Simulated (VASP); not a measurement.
# GaNi (Pm-3m) in VASP: further runs

One crystal, GaNi, is run at these levels: PBE; tasks: single point.

Everything below comes from runs of VASP 6.6.1. Logs are shortened: lines on timing, memory, paths and dates and some standing lists are left out, and cuts for length are marked.

## Step 1: The crystal as given

The structure is cubic, space group Pm-3m (No. 221). Conventional cell: a = 2.886 Å, b = 2.886 Å, c = 2.886 Å, α = 90.00°, β = 90.00°, γ = 90.00°. Ga (site symmetry m-3m) is surrounded by 8 Ni at 2.50 Å. Around Ni (site symmetry m-3m) lie 8 Ga at 2.50 Å.

## Step 2: Single point, PBE, collinear spin, ferromagnetic start

File INCAR:

```
ADDGRID  = False        
ALGO     = Normal         # electronic algorithm
EDIFF    = 1E-6           # SCF threshold, eV
ENCUT    = 460            # plane-wave cutoff, eV
GGA      = PE             # functional
ISIF     = 2              # what is computed and relaxed
ISMEAR   = 1              # smearing method
ISPIN    = 2              # spin polarisation
LASPH    = True           # aspherical terms in the spheres
LCHARG   = False          # write CHGCAR
LMAXMIX  = 4              # l up to which the mixer works
LORBIT   = 11             # projections on sites
LREAL    = False          # projectors in reciprocal space
LWAVE    = False          # write WAVECAR
MAGMOM   = 0 1            # initial moments
NELM     = 100            # most SCF steps
PREC     = Accurate       # precision mode
SIGMA    = 0.15           # smearing width, eV
```

File KPOINTS:

```
k-points
0
Gamma
  6 6 6
```

File POSCAR:

```
GaNi
1.0
    2.8860000000      0.0000000000      0.0000000000
    0.0000000000      2.8860000000      0.0000000000
    0.0000000000      0.0000000000      2.8860000000
Ga Ni
1 1
Direct
    0.0000000000      0.0000000000      0.0000000000
    0.5000000000      0.5000000000      0.5000000000
```

Potentials or basis: VASP PAW PBE potentials, release 64 (Ga, Ni).

Launch:

```bash
> cat potpaw_PBE.64/Ga/POTCAR potpaw_PBE.64/Ni/POTCAR > POTCAR
> mpirun -np 1 vasp_std > vasp.out
```

OUTCAR:

```text
EDIFF = 1E-6
   ENCUT = 460
   GGA = PE
   ISIF = 2
   ISMEAR = 1
   ISPIN = 2
   LASPH = True
   LORBIT = 11
   LREAL = False
   NELM = 100
   PREC = Accurate

 Found     20 irreducible k-points:

 Following reciprocal coordinates:
            Coordinates               Weight
  0.000000  0.000000  0.000000      1.000000
  0.166667  0.000000  0.000000      6.000000
  0.333333  0.000000  0.000000      6.000000
  0.500000  0.000000  0.000000      3.000000
  0.166667  0.166667  0.000000     12.000000
  0.333333  0.166667  0.000000     24.000000
   k-points           NKPTS =     20   k-points in BZ     NKDIM =     20   number of bands    NBANDS=     11
   number of dos      NEDOS =    301   number of ions     NIONS =      2
   total plane-waves  NPLWV =   8000
   dimension x,y,z NGX =    20 NGY =   20 NGZ =   20
   dimension x,y,z NGXF=    40 NGYF=   40 NGZF=   40
   ions per type =               1   1
   NGX,Y,Z   is equivalent  to a cutoff of  11.52, 11.52, 11.52 a.u.
   NGXF,Y,Z  is equivalent  to a cutoff of  23.04, 23.04, 23.04 a.u.
 SYSTEM =  unknown system
   PREC   = accura    normal or accurate (medium, high low for compatibility)
   ISTART =      0    job   : 0-new  1-cont  2-samecut
   ICHARG =      2    charge: 1-file 2-atom 10-const
   ISPIN  =      2    spin polarized calculation?
   LNONCOLLINEAR =      F non collinear calculations
   LSORBIT =      F    spin-orbit coupling
   LASPH  =      T    aspherical Exc in radial PAW
   ENCUT  =  460.0 eV  33.81 Ry    5.81 a.u.   5.05  5.05  5.05*2*pi/ulx,y,z
   NELM   =    100;   NELMIN=  2; NELMDL= -5     # of ELM steps
   EDIFF  = 0.1E-05   stopping-criterion for ELM
   LREAL  =      F    real-space projection
   EDIFFG = 0.1E-04   stopping-criterion for IOM
   NSW    =      0    number of steps for IOM
   IBRION =     -1    ionic relax: 0-MD 1-quasi-New 2-CG
   NFREE  =      0    steps in history (QN), initial steepest desc. (CG)
   ISIF   =      2    stress and relaxation
   ISYM   =      2    0-nonsym 1-usesym 2-fastsym
   POTIM  = 0.5000    time-step for ionic-motion
   TEBEG  =    0.0;   TEEND  =   0.0 temperature during run
   PSTRESS=    0.0 pullay stress
   NELECT =      13.0000    total number of electrons
   NUPDOWN=      -1.0000    fix difference up-down
   EMIN   =  10.00;   EMAX   =-10.00  energy-range for DOS
   EFERMI =   0.00;   METHOD = LEGACY
   ISMEAR =     1;   SIGMA  =   0.15  broadening in eV -4-tet -1-fermi 0-gaus
   EFERMI_NEDOS =   21; number of points for ismear=-14 and -15
   IALGO  =     38    algorithm
   IMIX   =      4    mixing-type and parameters
     AMIX     =   0.40;   BMIX     =  1.00
     AMIX_MAG =   1.60;   BMIX_MAG =  1.00
  volume/ion in A,a.u.               =      12.02        81.11
  Fermi-wavevector in a.u.,A,eV,Ry     =   1.333807  2.520530 24.205320  1.779041
  Thomas-Fermi vector in A             =   2.462637
   LORBIT       =     11    0 simple, 1 ext, 2 COOP (PROOUT), +10 PAW based schemes
   GGA     = PE    functional components
   LHFCALC =     F    Hartree Fock is set to
   AEXX    =    0.0000 exact exchange contribution
   IVDW    =     0    specifies the selected vdW correction
   LEPSILON=     F    determine dielectric tensor
   LRPA    =     F    only Hartree local field effects (RPA)
 spin polarized calculation
 Methfessel and Paxton  Order N= 1 SIGMA  =   0.15
  energy-cutoff  :      460.00
  volume of cell :       24.04
 maximum number of plane-waves:       554
   NGX = 11   NGY = 11   NGZ = 11

[... 18 lines left out ...]
 Fermi energy:         7.2366422632

 spin component 1

 k-point     1 :       0.0000    0.0000    0.0000
  band No.  band energies     occupation
      1      -4.8816      1.00000
      2       4.3314      1.00000
      3       4.3314      1.00000
      4       5.8479      1.00000
      5       5.8479      1.00000
      6       5.8479      1.00000
      7      12.2869      0.00000
      8      12.2869      0.00000
      9      12.2869      0.00000
     10      17.8144      0.00000
     11      17.8144      0.00000
[... 57 lines left out ...]
 k-point     6 :       0.3333    0.1667    0.0000
  band No.  band energies     occupation
      1      -2.3558      1.00000
      2       3.0009      1.00000
      3       4.5141      1.00000
      4       5.0492      1.00000
      5       5.2648      1.00000
      6       5.7299      1.00000
      7       7.1676      0.84762
      8      11.7747      0.00000
      9      15.7911      0.00000
     10      17.8961      0.00000
     11      19.3675      0.00000

 [... further k-points ...]

 spin component 2

 k-point     1 :       0.0000    0.0000    0.0000
  band No.  band energies     occupation
      1      -4.8818      1.00000
      2       4.3305      1.00000
      3       4.3305      1.00000
      4       5.8473      1.00000
      5       5.8473      1.00000
      6       5.8473      1.00000
      7      12.2867      0.00000
      8      12.2867      0.00000
      9      12.2867      0.00000
     10      17.8140      0.00000
     11      17.8140      0.00000
[... 57 lines left out ...]
 k-point     6 :       0.3333    0.1667    0.0000
  band No.  band energies     occupation
      1      -2.3560      1.00000
      2       3.0006      1.00000
      3       4.5133      1.00000
      4       5.0486      1.00000
      5       5.2643      1.00000
      6       5.7293      1.00000
      7       7.1668      0.85063
      8      11.7744      0.00000
      9      15.7909      0.00000
     10      17.8959      0.00000
     11      19.3673      0.00000

 [... further k-points ...]
[... 5 lines left out ...]
  --------------------------------------------------------------------------------------
  -------------------------------------------------------------------------------------
  Total        0.8560226      0.8560226      0.8560226      0.0000000      0.0000000     -0.0000000
  in kB       57.0567227     57.0567227     57.0567227      0.0000000      0.0000000     -0.0000000
  external PRESSURE =      57.0567227 kB  Pullay stress =       0.0000000 kB

 VOLUME and BASIS-vectors are now :
 -----------------------------------------------------------------------------
  energy-cutoff  :      460.00
  volume of cell :       24.04
      direct lattice vectors                 reciprocal lattice vectors
     2.886000000  0.000000000  0.000000000     0.346500347  0.000000000  0.000000000
     0.000000000  2.886000000  0.000000000     0.000000000  0.346500347  0.000000000
     0.000000000  0.000000000  2.886000000     0.000000000  0.000000000  0.346500347

 POSITION                                       TOTAL-FORCE (eV/Angst)
 -----------------------------------------------------------------------------------
      0.00000      0.00000      0.00000         0.000000      0.000000      0.000000
      1.44300      1.44300      1.44300         0.000000      0.000000      0.000000
 -----------------------------------------------------------------------------------
    total drift:                               -0.000000      0.000000      0.000000

  FREE ENERGIE OF THE ION-ELECTRON SYSTEM (eV)
  ---------------------------------------------------
  free  energy   TOTEN  =        -9.1159011283 eV

  energy  without entropy=       -9.1120917711  energy(sigma->0) =       -9.11463134

 total charge

# of ion       s       p       d       tot
------------------------------------------
    1        1.063   1.331   0.210   2.603
    2        0.433   0.471   8.496   9.399
--------------------------------------------------
tot          1.495   1.802   8.706  12.003

 magnetization (x)

# of ion       s       p       d       tot
------------------------------------------
    1       -0.000  -0.000  -0.000  -0.000
    2       -0.000  -0.000  -0.001  -0.001
--------------------------------------------------
tot         -0.000  -0.000  -0.001  -0.001
```

stdout:

```text
POSCAR found type information on POSCAR GaNi
 POSCAR found :  2 types and       2 ions
 scaLAPACK will be used
 LDA part: xc-table for (Slater+PW92), standard interpolation
 POSCAR, INCAR and KPOINTS ok, starting setup
 FFT: planning ... GRIDC
 FFT: planning ... GRID_SOFT
 FFT: planning ... GRID
 WAVECAR not read
 entering main loop
```

Wall time 16 s (1 thread of AMD EPYC 7R43 (Zen 3), shared host); peak memory 0.1 GiB.

The run converged, but some of its settings lie outside the range that counts as converged, so its numbers aren't taken as properties of the crystal.

What came out:

- Free energy: -9.1159 eV
- Pressure: 5.7 GPa
- Band gap on the k mesh: none (metal or under the smearing width)
- Net moment: 0.00 μB per cell
- Valence electrons inside the program's atomic spheres: Ga 2.60; Ni 9.40

Caveat: the k mesh is coarse (spacing up to 0.36 Å⁻¹), so the values aren't converged.

## Step 3: Single point, PBE, collinear spin, ferromagnetic start

Changes to INCAR since step 2:

```diff
@@ -3,3 +3,3 @@
 EDIFF    = 1E-6           # SCF threshold, eV
-ENCUT    = 460            # plane-wave cutoff, eV
+ENCUT    = 520            # plane-wave cutoff, eV
 GGA      = PE             # functional
```

KPOINTS is that of step 2.

POSCAR is that of step 2.

Potentials or basis: VASP PAW PBE potentials, release 64 (Ga, Ni).

Launch:

```bash
> cat potpaw_PBE.64/Ga/POTCAR potpaw_PBE.64/Ni/POTCAR > POTCAR
> mpirun -np 1 vasp_std > vasp.out
```

It took 23 s on 1 thread of AMD EPYC 7R43 (Zen 3), shared host; peak memory 0.12 GiB.

These settings aren't checked as converged: the numbers below hold their error.

Results:

| Item | Value |
| --- | --- |
| Free energy | -9.1161 eV |
| Pressure | 5.8 GPa |
| Band gap on the k mesh | none (metal or under the smearing width) |
| Net moment | 0.00 μB per cell |
| Valence electrons inside the program's atomic spheres | Ga 2.60; Ni 9.40 |

Caveat: the k mesh is coarse (spacing up to 0.36 Å⁻¹), so the values aren't converged.

## Step 4: Single point, PBE, collinear spin, ferromagnetic start

Changes to INCAR since step 3:

```diff
@@ -3,3 +3,3 @@
 EDIFF    = 1E-6           # SCF threshold, eV
-ENCUT    = 520            # plane-wave cutoff, eV
+ENCUT    = 900            # plane-wave cutoff, eV
 GGA      = PE             # functional
```

File KPOINTS:

```
k-points
0
Gamma
  5 5 5
```

POSCAR is that of step 3.

Launch:

```bash
> cat potpaw_PBE.64/Ga/POTCAR potpaw_PBE.64/Ni/POTCAR > POTCAR
> mpirun -np 1 vasp_std > vasp.out
```

It took 23 s on 1 thread of AMD EPYC 7R43 (Zen 3), shared host; peak memory 0.15 GiB.

These settings aren't checked as converged: the numbers below hold their error.

Results:

```yaml
Free_energy: -9.1110 eV
Pressure: 6.3 GPa
Band_gap_on_the_k_mesh: none (metal or under the smearing width)
Net_moment: 0.00 μB per cell
Valence_electrons_inside_the_program's_atomic_spheres: Ga 2.60; Ni 9.41
```

Caveat: the k mesh is coarse (spacing up to 0.44 Å⁻¹), so the values aren't converged.

## Step 5: Single point, PBE, collinear spin, ferromagnetic start

Changes to INCAR since step 4:

```diff
@@ -3,3 +3,3 @@
 EDIFF    = 1E-6           # SCF threshold, eV
-ENCUT    = 900            # plane-wave cutoff, eV
+ENCUT    = 280            # plane-wave cutoff, eV
 GGA      = PE             # functional
```

File KPOINTS:

```
k-points
0
Gamma
  10 10 10
```

POSCAR is that of step 4.

Launch:

```bash
> cat potpaw_PBE.64/Ga/POTCAR potpaw_PBE.64/Ni/POTCAR > POTCAR
> mpirun -np 1 vasp_std > vasp.out
```

It took 23 s on 1 thread of AMD EPYC 7R43 (Zen 3), shared host; peak memory 0.09 GiB.

These settings aren't checked as converged: the numbers below hold their error.

Results:

* Free energy: -9.1416 eV
* Band gap on the k mesh: none (metal or under the smearing width)
* Net moment: 0.00 μB per cell
* Valence electrons inside the program's atomic spheres: Ga 2.60; Ni 9.39

Caveat: the cutoff is under 1.25 times the usual one of these potentials, so pressure, stress and relaxed cells hold a basis-set (Pulay) error.

## Step 6: Single point, PBE, collinear spin, ferromagnetic start

Changes to INCAR since step 5:

```diff
@@ -3,3 +3,3 @@
 EDIFF    = 1E-6           # SCF threshold, eV
-ENCUT    = 280            # plane-wave cutoff, eV
+ENCUT    = 340            # plane-wave cutoff, eV
 GGA      = PE             # functional
```

KPOINTS is that of step 5.

POSCAR is that of step 5.

Potentials or basis: VASP PAW PBE potentials, release 64 (Ga, Ni).

Launch:

```bash
> cat potpaw_PBE.64/Ga/POTCAR potpaw_PBE.64/Ni/POTCAR > POTCAR
> mpirun -np 1 vasp_std > vasp.out
```

OUTCAR:

```text
EDIFF = 1E-6
   ENCUT = 340
   GGA = PE
   ISIF = 2
   ISMEAR = 1
   ISPIN = 2
   LASPH = True
   LORBIT = 11
   LREAL = False
   NELM = 100
   PREC = Accurate

 Found     56 irreducible k-points:

 Following reciprocal coordinates:
            Coordinates               Weight
  0.000000  0.000000  0.000000      1.000000
  0.100000  0.000000  0.000000      6.000000
  0.200000  0.000000  0.000000      6.000000
  0.300000  0.000000  0.000000      6.000000
  0.400000  0.000000  0.000000      6.000000
  0.500000  0.000000  0.000000      3.000000
[... 262 lines left out ...]

 VOLUME and BASIS-vectors are now :
 -----------------------------------------------------------------------------
  energy-cutoff  :      340.00
  volume of cell :       24.04
      direct lattice vectors                 reciprocal lattice vectors
     2.886000000  0.000000000  0.000000000     0.346500347  0.000000000  0.000000000
     0.000000000  2.886000000  0.000000000     0.000000000  0.346500347  0.000000000
     0.000000000  0.000000000  2.886000000     0.000000000  0.000000000  0.346500347

 POSITION                                       TOTAL-FORCE (eV/Angst)
 -----------------------------------------------------------------------------------
      0.00000      0.00000      0.00000         0.000000      0.000000      0.000000
      1.44300      1.44300      1.44300         0.000000      0.000000      0.000000
 -----------------------------------------------------------------------------------
    total drift:                                0.000000     -0.000000      0.000000

  FREE ENERGIE OF THE ION-ELECTRON SYSTEM (eV)
  ---------------------------------------------------
  free  energy   TOTEN  =        -9.1431125614 eV

  energy  without entropy=       -9.1390173399  energy(sigma->0) =       -9.14174749

 total charge

# of ion       s       p       d       tot
------------------------------------------
    1        1.060   1.328   0.211   2.600
    2        0.433   0.469   8.490   9.393
--------------------------------------------------
tot          1.493   1.798   8.701  11.993

 magnetization (x)

# of ion       s       p       d       tot
------------------------------------------
    1        0.000  -0.000  -0.000  -0.000
    2        0.000  -0.000   0.000   0.000
--------------------------------------------------
tot          0.000  -0.000   0.000  -0.000
```

OSZICAR:

```text
N       E                     dE             d eps       ncg     rms          rms(c)
DAV:   1     0.339506539178E+02    0.33951E+02   -0.52170E+03  2472   0.106E+03
DAV:   2    -0.909806232754E+01   -0.43049E+02   -0.40239E+02  2497   0.176E+02
DAV:   3    -0.996582507971E+01   -0.86776E+00   -0.86042E+00  2916   0.294E+01
DAV:   4    -0.997167696714E+01   -0.58519E-02   -0.58507E-02  2759   0.235E+00
DAV:   5    -0.997180979467E+01   -0.13283E-03   -0.13283E-03  2926   0.344E-01    0.104E+01
DAV:   6    -0.109619097051E+02   -0.99010E+00   -0.28734E+01  2824   0.855E+01    0.120E+01
DAV:   7    -0.917456445105E+01    0.17873E+01   -0.10158E+01  2873   0.534E+01    0.226E+00
DAV:   8    -0.915670232109E+01    0.17862E-01   -0.26022E-01  2961   0.539E+00    0.116E+00
DAV:   9    -0.914299704830E+01    0.13705E-01   -0.47383E-02  2952   0.333E+00    0.446E-01
DAV:  10    -0.914307909768E+01   -0.82049E-04   -0.10784E-03  3103   0.377E-01    0.181E-01
DAV:  11    -0.914307961447E+01   -0.51679E-06   -0.93037E-04  3021   0.421E-01    0.668E-02
DAV:  12    -0.914310848949E+01   -0.28875E-04   -0.59029E-05  2918   0.104E-01    0.426E-02
DAV:  13    -0.914311690619E+01   -0.84167E-05   -0.29591E-05  2957   0.783E-02    0.320E-02
DAV:  14    -0.914311278657E+01    0.41196E-05   -0.29914E-06  1692   0.294E-02    0.461E-03
DAV:  15    -0.914311256144E+01    0.22513E-06   -0.21924E-07  1427   0.658E-03
   1 F= -.91431126E+01 E0= -.91417475E+01  d E =-.409522E-02  mag=    -0.0001
```

Run time: 28 s. Hardware: 1 thread of AMD EPYC 7R43 (Zen 3), shared host; peak memory 0.09 GiB.

These settings aren't checked as converged: the numbers below hold their error.

What came out:

```
Free energy                                           : -9.1431 eV
Pressure                                              : 5.3 GPa
Band gap on the k mesh                                : none (metal or under the smearing width)
Net moment                                            : 0.00 μB per cell
Valence electrons inside the program's atomic spheres : Ga 2.60; Ni 9.39
```
